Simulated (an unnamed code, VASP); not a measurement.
# ZnSe (Stilleite): VASP beside the unnamed code, part 2 of 2

Wanted: the spread between two codes on one cell, functional and k mesh. The cell is taken from a series of runs on this material, whose earlier steps may have relaxed, scaled, displaced or heated it; both programs get it as it stands.

VASP 6.6.1 and the unnamed code.

So far: Set-up; the unnamed code: zone-centre phonons, LDA.

**3. VASP: zone-centre phonons, LDA**

Level of this step: LDA; plane waves and PAW (Zn, Se) (VASP).

The same cell, functional (in two slightly different forms) and mesh now go to VASP, with its own data sets.

Lines of VASP's logs that name or quote its potential files are left out.

INCAR reads:

```
SYSTEM = ZnSe
PREC = Accurate
ENCUT = 500
EDIFF = 1E-08
NELM = 120
ISMEAR = 0
SIGMA = 0.01
LREAL = .FALSE.
ALGO = Normal
GGA = PW92
NBANDS = 15
LORBIT = 11
LWAVE = .FALSE.
LCHARG = .FALSE.
ISIF = 2
IBRION = 8
LEPSILON = .TRUE.
LASPH = .TRUE.
GGA_COMPAT = .FALSE.
EFERMI = MIDGAP
KPAR = 2
```

POSCAR reads:

```
ZnSe
1.0
    0.0000000000      2.7001651627      2.8822973205
    2.7001651627      0.0000000000      2.8822973205
    2.7001651627      2.7001651627      0.0000000000
Zn Se
1 1
Direct
    0.0000000000      0.0000000000      0.0000000000
    0.7500000000      0.7500000000      0.7500000000
```

KPOINTS reads:

```
Automatic mesh
0
Gamma
12 12 12
0 0 0
```

The projector-augmented-wave data sets are Zn and Se (LDA family, release 64).

Run with:

```bash
$ mpirun -np 2 vasp_std
```

Numbers of over 12 decimals in the logs are rounded to 6 here.

The log of the run:

```text
[banner, memory and clock lines left out]
running    2 mpi-ranks, on    1 nodes
 distrk:  each k-point on    1 cores,    2 groups
 distr:  one band on    1 cores,    1 groups

 POSCAR found type information on POSCAR ZnSe
 POSCAR found :  2 types and       2 ions
|                                                                             |
|               ----> ADVICE to this user running VASP <----                  |
|                                                                             |
|     You enforced a specific xc type in the INCAR file but a different       |
|     [... a line on the potential file left out ...]
|     I HOPE YOU KNOW WHAT YOU ARE DOING!                                     |
|                                                                             |

 LDA part: xc-table for (Slater(with rela. corr.)+PW92), standard interpolation
 POSCAR, INCAR and KPOINTS ok, starting setup
 FFT: planning ... GRIDC
 FFT: planning ... GRID_SOFT
 FFT: planning ... GRID
 WAVECAR not read
 entering main loop
       N       E                     dE             d eps       ncg     rms          rms(c)
DAV:   1     0.854933227454E+02    0.85493E+02   -0.87910E+03  4890   0.137E+03
DAV:   2    -0.220589339196E+01   -0.87699E+02   -0.82687E+02  5380   0.260E+02
DAV:   3    -0.761779126197E+01   -0.54119E+01   -0.53897E+01  5954   0.645E+01
DAV:   4    -0.766317637718E+01   -0.45385E-01   -0.45379E-01  5779   0.622E+00
DAV:   5    -0.766340092397E+01   -0.22455E-03   -0.22454E-03  6241   0.409E-01    0.555E+00
DAV:   6    -0.737727636806E+01    0.28612E+00   -0.59994E-01  7020   0.278E+01    0.416E+00
DAV:   7    -0.734952423943E+01    0.27752E-01   -0.17357E-01  5849   0.424E+00    0.171E+00
DAV:   8    -0.734502024347E+01    0.45040E-02   -0.38033E-03  7396   0.912E-01    0.445E-01
DAV:   9    -0.734443252395E+01    0.58772E-03   -0.10180E-03  5744   0.274E-01    0.584E-02
DAV:  10    -0.734445001262E+01   -0.17489E-04   -0.13476E-04  6504   0.134E-01    0.194E-02
DAV:  11    -0.734444181526E+01    0.81974E-05   -0.17364E-05  7426   0.711E-02    0.526E-03
DAV:  12    -0.734444179818E+01    0.17086E-07   -0.29658E-06  5772   0.137E-02    0.124E-03
DAV:  13    -0.734444182193E+01   -0.23750E-07   -0.13448E-07  6059   0.296E-03    0.482E-04
DAV:  14    -0.734444182258E+01   -0.65825E-09   -0.73806E-10  3551   0.391E-04
   1 F= -.73444418E+01 E0= -.73444418E+01  d E =0.000000E+00
 Linear response reoptimize wavefunctions to high precision
DAV:   1    -0.734444182182E+01    0.76170E-09   -0.12739E-09  4524   0.690E-04
DAV:   2    -0.734444182185E+01   -0.29104E-10   -0.38709E-10  2858   0.148E-04
 Linear response G [H, r] |phi>, progress :
  Direction:   1
       N       E                     dE             d eps       ncg     rms
RMM:   1    -0.512994706047E+02   -0.51299E+02    0.18887E+02  8011   0.710E+01
RMM:   2    -0.532385666904E+02   -0.19391E+01   -0.97417E+00  8322   0.240E+01
RMM:   3    -0.533972273924E+02   -0.15866E+00   -0.41520E-01  8797   0.503E+00
RMM:   4    -0.534068407609E+02   -0.96134E-02   -0.25908E-02  9248   0.994E-01
RMM:   5    -0.534069277291E+02   -0.86968E-04   -0.24253E-03  9377   0.254E-01
RMM:   6    -0.534069444671E+02   -0.16738E-04   -0.21118E-04  9462   0.699E-02
RMM:   7    -0.534069496620E+02   -0.51949E-05   -0.34496E-05  9480   0.222E-02
RMM:   8    -0.534069503987E+02   -0.73671E-06   -0.21073E-06  8318   0.762E-03
RMM:   9    -0.534069509490E+02   -0.55029E-06   -0.13771E-05  7402   0.276E-03
RMM:  10    -0.534069508803E+02    0.68712E-07    0.58086E-06  6753   0.115E-03
RMM:  11    -0.534069509482E+02   -0.67944E-07   -0.89130E-07  5907   0.530E-04
RMM:  12    -0.534069508242E+02    0.12406E-06    0.15972E-06  5287   0.326E-04
RMM:  13    -0.534069508414E+02   -0.17227E-07    0.52723E-06  4787   0.238E-04
RMM:  14    -0.534069508083E+02    0.33062E-07    0.54467E-06  4300   0.206E-04
RMM:  15    -0.534069508502E+02   -0.41861E-07   -0.47384E-07  3941   0.198E-04
RMM:  16    -0.534069508141E+02    0.36137E-07    0.80517E-06  3654   0.196E-04
RMM:  17    -0.534069508501E+02   -0.36007E-07    0.24227E-06  3390   0.192E-04
 Linear response G [H, r] |phi>, progress :
  Direction:   2
       N       E                     dE             d eps       ncg     rms
RMM:   1    -0.473764909522E+02   -0.47376E+02    0.21343E+02  7920   0.719E+01
RMM:   2    -0.504399381041E+02   -0.30634E+01   -0.90020E+00  8284   0.233E+01
RMM:   3    -0.505818109877E+02   -0.14187E+00   -0.37401E-01  8711   0.476E+00
RMM:   4    -0.505889445999E+02   -0.71336E-02   -0.24523E-02  9265   0.968E-01
RMM:   5    -0.505890538239E+02   -0.10922E-03   -0.19698E-03  9308   0.245E-01
RMM:   6    -0.505890929772E+02   -0.39153E-04   -0.15917E-04  9463   0.670E-02
RMM:   7    -0.505891007542E+02   -0.77770E-05   -0.16514E-05  9413   0.212E-02
[...]
RMM:   5    -0.835820492955E+00   -0.23636E-06   -0.71414E-06  8698   0.742E-03
RMM:   6    -0.835820506569E+00   -0.13614E-07   -0.12968E-06  7169   0.244E-03
RMM:   7    -0.835820521278E+00   -0.14709E-07   -0.18035E-07  5668   0.935E-04
RMM:   8    -0.835820522787E+00   -0.15082E-08   -0.28777E-08  5600   0.359E-04
 change of polarisation eV/A/(eV/A) component  3 :     0.607    -0.394     1.672
 dielectric tensor                  component  3 :     2.614    -1.695     8.197
[...]
RMM:   2    -0.835483151811E+00   -0.48256E-01   -0.12787E-02 14750   0.699E-01    0.138E+00
RMM:   3    -0.793145486587E+00    0.42338E-01   -0.26604E-02 14343   0.904E-01    0.732E-01
RMM:   4    -0.804675779957E+00   -0.11530E-01   -0.28461E-02 14852   0.887E-01    0.143E-01
RMM:   5    -0.811948180260E+00   -0.72724E-02   -0.11537E-03 14835   0.190E-01    0.260E-02
RMM:   6    -0.812730133722E+00   -0.78195E-03   -0.63736E-05 14147   0.510E-02    0.162E-02
RMM:   7    -0.812937892436E+00   -0.20776E-03   -0.60764E-06 14864   0.152E-02    0.113E-03
RMM:   8    -0.812951801418E+00   -0.13909E-04   -0.49541E-07 14864   0.293E-03    0.795E-04
RMM:   9    -0.812949022250E+00    0.27792E-05   -0.12606E-07 15427   0.103E-03    0.112E-04
RMM:  10    -0.812951177097E+00   -0.21548E-05   -0.54309E-08 12783   0.291E-04    0.566E-05
RMM:  11    -0.812951920872E+00   -0.74377E-06   -0.20352E-08 11613   0.135E-04    0.175E-05
RMM:  12    -0.812951723978E+00    0.19689E-06   -0.18837E-09  6034   0.583E-05    0.602E-06
 change of polarisation eV/A/(eV/A) component  3 :     0.502     0.061     1.541
 dielectric tensor                  component  3 :     2.162     0.263     7.634
 Linear response DOF=           4
 Linear response progress:
  Degree of freedom:   1/  4
       N       E                     dE             d eps       ncg     rms          rms(c)
RMM:   1    -0.212724627971E+00   -0.21272E+00   -0.40231E-03 19966   0.210E+00
RMM:   2    -0.210827624403E+00    0.18970E-02   -0.25580E-03 22659   0.403E-01    0.917E-02
RMM:   3    -0.210604825979E+00    0.22280E-03   -0.41506E-05 25982   0.506E-02    0.551E-02
RMM:   4    -0.210337342643E+00    0.26748E-03   -0.17784E-05 26736   0.299E-02    0.292E-03
RMM:   5    -0.210354947117E+00   -0.17604E-04   -0.60701E-07 27503   0.555E-03    0.932E-04
RMM:   6    -0.210354337501E+00    0.60962E-06   -0.38056E-08 28068   0.109E-03    0.318E-04
RMM:   7    -0.210354093015E+00    0.24449E-06   -0.66019E-09 27790   0.316E-04    0.369E-05
RMM:   8    -0.210353774499E+00    0.31852E-06   -0.91409E-10 27676   0.101E-04    0.114E-05
RMM:   9    -0.210353777678E+00   -0.31790E-08    0.11695E-10 28508   0.354E-05    0.353E-06
 first order change of Fermi-energy  -0.17179E-04
 force on displaced ion       1 direction 1 :  -6.674  -0.000   0.000
 Born effective charge ion    1 direction 1 :   1.871   0.000   0.000
 Linear response progress:
  Degree of freedom:   2/  4
       N       E                     dE             d eps       ncg     rms          rms(c)
RMM:   1    -0.213100392136E+00   -0.21310E+00   -0.65339E-03 11786   0.208E+00
RMM:   2    -0.211243304019E+00    0.18571E-02   -0.26919E-03 13388   0.403E-01    0.967E-02
RMM:   3    -0.211023483181E+00    0.21982E-03   -0.39725E-05 15206   0.511E-02    0.577E-02
RMM:   4    -0.210760034431E+00    0.26345E-03   -0.16308E-05 15716   0.283E-02    0.275E-03
RMM:   5    -0.210775620751E+00   -0.15586E-04   -0.48471E-07 16095   0.490E-03    0.854E-04
RMM:   6    -0.210777236965E+00   -0.16162E-05   -0.48821E-08 16238   0.112E-03    0.303E-04
RMM:   7    -0.210776919670E+00    0.31730E-06   -0.75150E-09 16323   0.283E-04    0.584E-05
RMM:   8    -0.210776490713E+00    0.42896E-06   -0.20331E-09 16073   0.106E-04    0.974E-06
RMM:   9    -0.210776463198E+00    0.27515E-07   -0.40732E-10 16809   0.352E-05    0.408E-06
RMM:  10    -0.210776480547E+00   -0.17349E-07   -0.12287E-10 14926   0.120E-05    0.199E-06
RMM:  11    -0.210776486424E+00   -0.58766E-08   -0.53676E-11 13234   0.677E-06    0.770E-07
 first order change of Fermi-energy  -0.51821E+00
 force on displaced ion       1 direction 3 :   0.000   0.000  -7.111
 Born effective charge ion    1 direction 3 :   0.000   0.000   2.068
 Linear response progress:
  Degree of freedom:   3/  4
       N       E                     dE             d eps       ncg     rms          rms(c)
RMM:   1    -0.823852383916E-01   -0.82385E-01    0.10246E-01 34781   0.178E+00
RMM:   2    -0.816426125772E-01    0.74263E-03   -0.32896E-03 22537   0.527E-01    0.123E-01
RMM:   3    -0.818276063950E-01   -0.18499E-03   -0.18802E-04 25237   0.109E-01    0.677E-02
RMM:   4    -0.821280344173E-01   -0.30043E-03   -0.38909E-05 25460   0.449E-02    0.822E-03
RMM:   5    -0.821373682727E-01   -0.93339E-05   -0.11257E-06 25768   0.860E-03    0.401E-03
RMM:   6    -0.821279534675E-01    0.94148E-05   -0.96379E-08 25560   0.224E-03    0.160E-03
RMM:   7    -0.821239246940E-01    0.40288E-05   -0.31474E-08 25918   0.832E-04    0.279E-04
RMM:   8    -0.821257777203E-01   -0.18530E-05   -0.76376E-09 26666   0.266E-04    0.365E-05
RMM:   9    -0.821259048561E-01   -0.12714E-06   -0.18524E-09 26537   0.856E-05    0.102E-05
RMM:  10    -0.821258179519E-01    0.86904E-07   -0.11671E-09 26349   0.226E-05    0.270E-06
RMM:  11    -0.821258218498E-01   -0.38978E-08   -0.11520E-09 23378   0.908E-06    0.193E-06
 first order change of Fermi-energy   0.51923E-04
 force on displaced ion       2 direction 1 :  -6.716   0.000   0.000
 Born effective charge ion    2 direction 1 :  -1.877   0.000   0.000
 Linear response progress:
  Degree of freedom:   4/  4
       N       E                     dE             d eps       ncg     rms          rms(c)
RMM:   1    -0.827161172820E-01   -0.82716E-01    0.11114E-01 19883   0.182E+00
RMM:   2    -0.821366745919E-01    0.57944E-03   -0.32446E-03 13456   0.515E-01    0.130E-01
RMM:   3    -0.823418639996E-01   -0.20519E-03   -0.19661E-04 14774   0.108E-01    0.711E-02
RMM:   4    -0.826637885865E-01   -0.32192E-03   -0.52948E-05 14869   0.493E-02    0.911E-03
RMM:   5    -0.826664452760E-01   -0.26567E-05   -0.22368E-06 14955   0.106E-02    0.416E-03
RMM:   6    -0.826578217635E-01    0.86235E-05   -0.15781E-07 14970   0.283E-03    0.214E-03
RMM:   7    -0.826523480564E-01    0.54737E-05   -0.37797E-08 15104   0.110E-03    0.469E-04
RMM:   8    -0.826547759574E-01   -0.24279E-05   -0.60475E-09 15411   0.377E-04    0.726E-05
RMM:   9    -0.826549827627E-01   -0.20681E-06   -0.10256E-09 15524   0.118E-04    0.204E-05
RMM:  10    -0.826548831329E-01    0.99630E-07    0.14504E-10 15688   0.275E-05    0.601E-06
RMM:  11    -0.826548988101E-01   -0.15677E-07   -0.11259E-10 13248   0.969E-06    0.261E-06
RMM:  12    -0.826549034765E-01   -0.46664E-08    0.77520E-11  9578   0.461E-06    0.227E-07
 first order change of Fermi-energy   0.51881E+00
 force on displaced ion       2 direction 3 :  -0.000  -0.000  -7.159
 Born effective charge ion    2 direction 3 :   0.000   0.000  -2.072
 Born effective charges drift removed
 Linear response finished
```

Parts of OUTCAR (step 3):

```text
ion  position               nearest neighbor table
   1  0.000  0.000  0.000-   2 2.39   2 2.39   2 2.39   2 2.39
   2  0.750  0.750  0.750-   1 2.39   1 2.39   1 2.39   1 2.39

  LATTYP: Found a body centered tetragonal cell.
 ALAT       =     3.8186101937
 C/A-ratio  =     1.5096054189

 Subroutine GETGRP returns: Found  8 space group operations
 (whereof  8 operations were pure point group operations)

The static configuration has the point symmetry D_2d.

 Found    163 irreducible k-points:

   k-points           NKPTS =    163   k-points in BZ     NKDIM =    163   number of bands    NBANDS=     15

   dimension x,y,z NGX =    30 NGY =   30 NGZ =   28
   dimension x,y,z NGXF=    60 NGYF=   60 NGZF=   56

   ENCUT  =  500.0 eV  36.75 Ry    6.06 a.u.   7.20  7.20  6.96*2*pi/ulx,y,z

   NELECT =      18.0000    total number of electrons

 k-points in reciprocal lattice and weights: Automatic mesh
   0.00000000  0.00000000  0.00000000       0.001
   0.08333333  0.00000000  0.00000000       0.005
   0.16666667  0.00000000  0.00000000       0.005
   0.25000000  0.00000000  0.00000000       0.005
   0.33333333  0.00000000  0.00000000       0.005
   0.41666667  0.00000000  0.00000000       0.005
   0.50000000  0.00000000  0.00000000       0.002
   0.08333333  0.08333333  0.00000000       0.001
   0.16666667  0.08333333  0.00000000       0.005
[...]
-0.33333333  0.16666667  0.50000000       0.002
  -0.25000000  0.25000000  0.50000000       0.001

 average (electrostatic) potential at core
       1 -37.6987       2 -61.6145

  Total        0.8335207      0.8335207      0.1011989      0.0000000      0.0000000      0.0000000
  in kB       31.7744137     31.7744137      3.8577762      0.0000000      0.0000000      0.0000000
  external PRESSURE =      22.4688678 kB  Pullay stress =       0.0000000 kB

  energy-cutoff  :      500.00
  volume of cell :       42.03
      direct lattice vectors                 reciprocal lattice vectors
     0.000000000  2.700165163  2.882297321    -0.185173858  0.185173858  0.173472735
     2.700165163  0.000000000  2.882297321     0.185173858 -0.185173858  0.173472735
     2.700165163  2.700165163  0.000000000     0.185173858  0.185173858 -0.173472735

 POSITION                                       TOTAL-FORCE (eV/Angst)
 -----------------------------------------------------------------------------------
      0.00000      0.00000      0.00000        -0.000000     -0.000000     -0.000000
      4.05025      4.05025      4.32345         0.000000      0.000000      0.000000
 -----------------------------------------------------------------------------------
    total drift:                                0.000004      0.000004     -0.000007

 MACROSCOPIC STATIC DIELECTRIC TENSOR (including local field effects in DFT)
 ------------------------------------------------------
           7.431217     0.000000     0.000000
           0.000000     7.431217     0.000000
           0.000000     0.000000     7.633510
 ------------------------------------------------------

 PIEZOELECTRIC TENSOR (including local field effects)  for field in x, y, z        (C/m^2)
          XX          YY          ZZ          XY          YZ          ZX
  --------------------------------------------------------------------------------
  x     0.00000     0.00000     0.00000     0.00000     0.70292     0.00000
  y     0.00000     0.00000     0.00000     0.00000     0.00000     0.70292
  z     0.00000     0.00000     0.00000     0.61793     0.00000     0.00000

 BORN EFFECTIVE CHARGES (including local field effects) (in |e|, cummulative output)
 ---------------------------------------------------------------------------------
 ion    1
    1     1.87427     0.00000     0.00000
    2     0.00000     1.87427     0.00000
    3     0.00000     0.00000     2.06997
 ion    2
    1    -1.87427     0.00000     0.00000
    2     0.00000    -1.87427     0.00000
    3     0.00000     0.00000    -2.06997

 Eigenvectors and eigenvalues of the dynamical matrix
 ----------------------------------------------------

   1 f  =    6.981179 THz    43.864040 2PiTHz  232.867061 cm-1    28.871823 meV
             X         Y         Z           dx          dy          dz
      0.000000  0.000000  0.000000     0.000000   -0.000000   -0.738487
      4.050248  4.050248  4.323446     0.000000    0.000000    0.674268

   2 f  =    6.762610 THz    42.490730 2PiTHz  225.576382 cm-1    27.967894 meV
             X         Y         Z           dx          dy          dz
      0.000000  0.000000  0.000000     0.000000    0.738568   -0.000000
      4.050248  4.050248  4.323446     0.000000   -0.674179    0.000000

   3 f  =    6.762610 THz    42.490730 2PiTHz  225.576382 cm-1    27.967894 meV
             X         Y         Z           dx          dy          dz
      0.000000  0.000000  0.000000    -0.738568    0.000000    0.000000
      4.050248  4.050248  4.323446     0.674179    0.000000    0.000000

   4 f/i=    0.010332 THz     0.064919 2PiTHz    0.344642 cm-1     0.042730 meV
             X         Y         Z           dx          dy          dz
      0.000000  0.000000  0.000000    -0.674179    0.000000    0.000000
      4.050248  4.050248  4.323446    -0.738568    0.000000    0.000000

   5 f/i=    0.010332 THz     0.064919 2PiTHz    0.344642 cm-1     0.042730 meV
             X         Y         Z           dx          dy          dz
      0.000000  0.000000  0.000000     0.000000   -0.674179    0.000000
      4.050248  4.050248  4.323446     0.000000   -0.738568    0.000000

   6 f/i=    0.011507 THz     0.072299 2PiTHz    0.383825 cm-1     0.047588 meV
             X         Y         Z           dx          dy          dz
      0.000000  0.000000  0.000000     0.000000    0.000000    0.674268
      4.050248  4.050248  4.323446     0.000000    0.000000    0.738487

 MACROSCOPIC STATIC DIELECTRIC TENSOR IONIC CONTRIBUTION
 ------------------------------------------------------
           2.259048     0.000000     0.000000
           0.000000     2.259048    -0.000000
           0.000000    -0.000000     2.585526
 ------------------------------------------------------

 ELASTIC MODULI CONTR FROM IONIC RELAXATION (kBar)
 Direction    XX          YY          ZZ          XY          YZ          ZX
 --------------------------------------------------------------------------------
 XX           0.0000      0.0000      0.0000      0.0000      0.0000      0.0000
 YY           0.0000      0.0000      0.0000      0.0000      0.0000      0.0000
 ZZ           0.0000      0.0000      0.0000      0.0000      0.0000      0.0000
 XY           0.0000      0.0000      0.0000   -299.3668      0.0000      0.0000
 YZ           0.0000      0.0000      0.0000      0.0000   -289.0697      0.0000
 ZX           0.0000      0.0000      0.0000      0.0000      0.0000   -273.3494
 --------------------------------------------------------------------------------

 PIEZOELECTRIC TENSOR IONIC CONTR  for field in x, y, z        (C/m^2)
          XX          YY          ZZ          XY          YZ          ZX
  --------------------------------------------------------------------------------
  x     0.00000     0.00000     0.00000     0.00000    -0.76039     0.00000
  y     0.00000     0.00000     0.00000     0.00000     0.00000    -0.73943
  z     0.00000     0.00000     0.00000    -0.82784     0.00000     0.00000
```

**4. Differences**

Known differences besides the potentials themselves: fixed occupations in the unnamed code, narrow Gaussian smearing in VASP; VASP's response is taken on the typed mesh, the unnamed code refines its own for the field response alone; the data sets hold 28 valence electrons in the unnamed code (on its PAW soft_1 files) and 18 in VASP; the cutoff is 420 eV in the unnamed code and 500 eV in VASP; VASP's log shows a relativistic correction to its local exchange, the unnamed code's none. Total energies have different zeros and are not compared.

The two programs side by side:

```csv
quantity,unnamed code,VASP,difference
ε∞ xx,7.41,7.43,-0.22 %
ε∞ yy,7.41,7.43,-0.22 %
ε∞ zz,7.67,7.63,+0.48 %
Born charge of Zn1 (mean of the diagonal) (e),1.94,1.94,0.00
Born charge of Se2 (mean of the diagonal) (e),-1.94,-1.94,0.00
optical mode 1 to 2 (cm⁻¹),223.8,225.6,-0.79 %
optical mode 3 (cm⁻¹),231.1,232.9,-0.75 %
```

Modes are paired by rising frequency, not by their patterns, so a pair may set unlike modes beside each other; they are those without the splitting of longitudinal modes.

**5. Summary of results**

```json
{"r.m.s. difference of the optical zone-centre modes, each program's sorted by frequency (zone-centre phonons, LDA)": "1.8 cm⁻¹", "difference in optical mode 1 to 2 (zone-centre phonons, LDA)": "-0.8 %"}
```

What this shows: The r.m.s. difference of the optical zone-centre modes, each program's sorted by frequency is 1.8 cm⁻¹ (zone-centre phonons, LDA). The data sets hold unlike numbers of valence electrons (28 in the unnamed code and 18 in VASP), so part of the differences may come from the potentials. Among the rows given in per cent, the largest difference of the zone-centre phonons, LDA pair is in optical mode 1 to 2, -0.8 %. How closely two codes agree says nothing of how well the functional describes the real material.

[Lines on the potential files, build, host, timing and source positions are cut from VASP's logs without a mark.]

[Logs are printed without paths, hosts, clocks, repeated set-up lines and the standing remarks that a program may print on its own settings, such as how far it seeks lower states.]

[Hosts, paths, dates, database ids (printed as entryN), source tags and the programs' standing remarks are cut or masked in the printed files.]

[VASP runs that did not converge can be left out without a line of their own.]
